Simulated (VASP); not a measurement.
# SrFe2As2 (I4/mmm) in VASP: further runs, part 2 of 2

VASP 6.6.1.

**3. Single point, PBEsol (15.77 Å³/atom)**

This run uses another cell than the first one, of 15.77 Å³/atom.

Contents of INCAR:

```
ALGO     = Fast           # electronic algorithm
EDIFF    = 1E-7           # SCF threshold, eV
ENCUT    = 520            # plane-wave cutoff, eV
GGA      = PS             # functional
ISIF     = 2              # what is computed and relaxed
ISMEAR   = 0              # smearing method
LASPH    = True           # aspherical terms in the spheres
LCHARG   = True           # write CHGCAR
LELF     = True           # ELF
LREAL    = False          # projectors in reciprocal space
LVHAR    = True         
LWAVE    = False          # write WAVECAR
NBANDS   = 26             # bands
NELM     = 80             # most SCF steps
PREC     = Accurate       # precision mode
SIGMA    = 0.1            # smearing width, eV
```

Contents of KPOINTS:

```
k-points
0
Gamma
  12 12 12
```

Contents of POSCAR:

```
SrFe2As2
1.0
   -1.9543184912      1.9543184912      5.1599606767
    1.9543184912     -1.9543184912      5.1599606767
    1.9543184912      1.9543184912     -5.1599606767
Sr Fe As
1 2 2
Direct
    0.0000000000      0.0000000000      0.0000000000
    0.2500000000      0.7500000000      0.5000000000
    0.7500000000      0.2500000000      0.5000000000
    0.3605176599      0.3605176599      0.0000000000
    0.6394823401      0.6394823401      0.0000000000
```

Potentials or basis: VASP PAW PBE potentials, release 64 (Sr_sv, Fe, As).

Run with:

```console
$ cat potpaw_PBE.64/Sr_sv/POTCAR potpaw_PBE.64/Fe/POTCAR potpaw_PBE.64/As/POTCAR > POTCAR
$ mpirun -np 1 vasp_std > vasp.out
```

OUTCAR:

```text
EDIFF = 1E-7
   ENCUT = 520
   GGA = PS
   ISIF = 2
   ISMEAR = 0
   LASPH = True
   LREAL = False
   NELM = 80
   PREC = Accurate

 ion  position               nearest neighbor table
   1  0.000  0.000  0.000-   5 3.12   5 3.12   5 3.12   4 3.12   5 3.12   4 3.12   4 3.12   4 3.12
                             2 3.24   3 3.24   3 3.24   2 3.24   3 3.24   2 3.24   2 3.24   3 3.24
   2  0.250  0.750  0.500-   4 2.26   5 2.26   4 2.26   5 2.26   3 2.76   3 2.76   3 2.76   3 2.76
                             1 3.24   1 3.24   1 3.24   1 3.24
   3  0.750  0.250  0.500-   4 2.26   5 2.26   4 2.26   5 2.26   2 2.76   2 2.76   2 2.76   2 2.76
                             1 3.24   1 3.24   1 3.24   1 3.24
   4  0.361  0.361  0.000-   2 2.26   3 2.26   2 2.26   3 2.26   5 2.88   1 3.12   1 3.12   1 3.12
                             1 3.12   1 3.72
   5  0.639  0.639  0.000-   2 2.26   3 2.26   2 2.26   3 2.26   4 2.88   1 3.12   1 3.12   1 3.12
                             1 3.12   1 3.72

  LATTYP: Found a body centered tetragonal cell.
 ALAT       =     3.9086369824
 C/A-ratio  =     2.6402864732

  Lattice vectors:

 A1 = (  -1.9543184912,   1.9543184912,   5.1599606767)
 A2 = (   1.9543184912,  -1.9543184912,   5.1599606767)
 A3 = (   1.9543184912,   1.9543184912,  -5.1599606767)

Analysis of symmetry for initial positions (statically):
[... 178 lines left out ...]

  energy without entropy =      -32.69094331  energy(sigma->0) =      -32.69607249

 E-fermi :   6.4155     XC(G=0): -11.6262

 val. band max:        6.4057715257   @ k =  -0.4167   0.2500   0.0833
 cond. band min:       6.4188775656   @ k =  -0.2500   0.5000   0.1667
 fundamental gap:      0.0131060398
 Fermi energy:         6.4155244570

 k-point     1 :       0.0000    0.0000    0.0000
  band No.  band energies     occupation
      1     -28.2971      2.00000
      2     -10.5169      2.00000
      3     -10.4300      2.00000
      4     -10.4300      2.00000
      5      -7.0751      2.00000
      6      -4.3440      2.00000
[... 685 lines left out ...]
     25      11.4534      0.00000
     26      12.0527      0.00000

 [... further k-points ...]
[... 5 lines left out ...]
  --------------------------------------------------------------------------------------
  -------------------------------------------------------------------------------------
  Total        4.3106854      4.3106854      4.2128338      0.0000000      0.0000000      0.0000000
  in kB       87.6112429     87.6112429     85.6224883      0.0000000      0.0000000      0.0000000
  external PRESSURE =      86.9483247 kB  Pullay stress =       0.0000000 kB

 VOLUME and BASIS-vectors are now :
 -----------------------------------------------------------------------------
  energy-cutoff  :      520.00
  volume of cell :       78.83
      direct lattice vectors                 reciprocal lattice vectors
    -1.954318491  1.954318491  5.159960677     0.000000000  0.255843662  0.096899963
     1.954318491 -1.954318491  5.159960677     0.255843662  0.000000000  0.096899963
     1.954318491  1.954318491 -5.159960677     0.255843662  0.255843662  0.000000000

 POSITION                                       TOTAL-FORCE (eV/Angst)
 -----------------------------------------------------------------------------------
      0.00000      0.00000      0.00000        -0.000000     -0.000000     -0.000000
      1.95432      0.00000      2.57998        -0.000000     -0.000000     -0.000000
      0.00000      1.95432      2.57998        -0.000000     -0.000000     -0.000000
      0.00000      0.00000      3.72051         0.000000      0.000000      0.038733
      0.00000      0.00000      6.59941        -0.000000     -0.000000     -0.038733
 -----------------------------------------------------------------------------------
    total drift:                                0.000000     -0.000000      0.000000

  FREE ENERGIE OF THE ION-ELECTRON SYSTEM (eV)
  ---------------------------------------------------
  free  energy   TOTEN  =       -32.7012016744 eV

  energy  without entropy=      -32.6909433051  energy(sigma->0) =      -32.69607249
```

Run time: 25 min. Hardware: 1 thread of Intel Xeon Platinum 8259CL at 2.50GHz (Skylake/Cascade Lake), shared host; peak memory 0.59 GiB.

What came out:

```
Free energy            : -32.7012 eV
Pressure               : 8.7 GPa
Largest force          : 0.039 eV/Å
Band gap on the k mesh : zero (bands 18 and 19 overlap by 1.17 eV)
```

Forces in eV/Å, atoms in the order of the input:
```
Sr   0.000  0.000  0.000
Fe   0.000  0.000  0.000
Fe   0.000  0.000  0.000
As   0.000  0.000  0.039
As   0.000  0.000 -0.039
```

Stress tensor (GPa, compression positive):
```
8.76 0.00 0.00
0.00 8.76 0.00
0.00 0.00 8.56
```

Levels at points of the mesh, in eV from the Fermi level:
| k point | band 14 | band 15 | band 16 | band 17 | band 18 | band 19 | band 20 | band 21 | band 22 | band 23 |
| --- | --- | --- | --- | --- | --- | --- | --- | --- | --- | --- |
| (0.00, 0.00, 0.00) | -0.86 | -0.77 | -0.33 | -0.33 | -0.31 | 0.39 | 0.46 | 2.36 | 2.36 | 3.75 |
| (0.50, 0.00, 0.00) | -1.48 | -1.32 | -1.28 | -0.91 | -0.65 | 0.77 | 1.45 | 1.52 | 2.32 | 3.73 |
| (0.50, 0.50, 0.00) | -1.77 | -1.74 | -0.88 | -0.65 | -0.49 | -0.48 | 0.27 | 0.71 | 0.77 | 4.83 |
| (0.50, 0.50, 0.50) | -1.66 | -0.29 | -0.06 | -0.06 | 0.03 | 0.46 | 1.26 | 1.77 | 3.25 | 3.25 |

Caveat: the cell stands under pressure; the PAW data sets were made with another functional, which shifts forces and pressure a little; the run has no spin polarisation. Spin polarisation is off, so any magnetic state and its effect on volume and gap are missing.
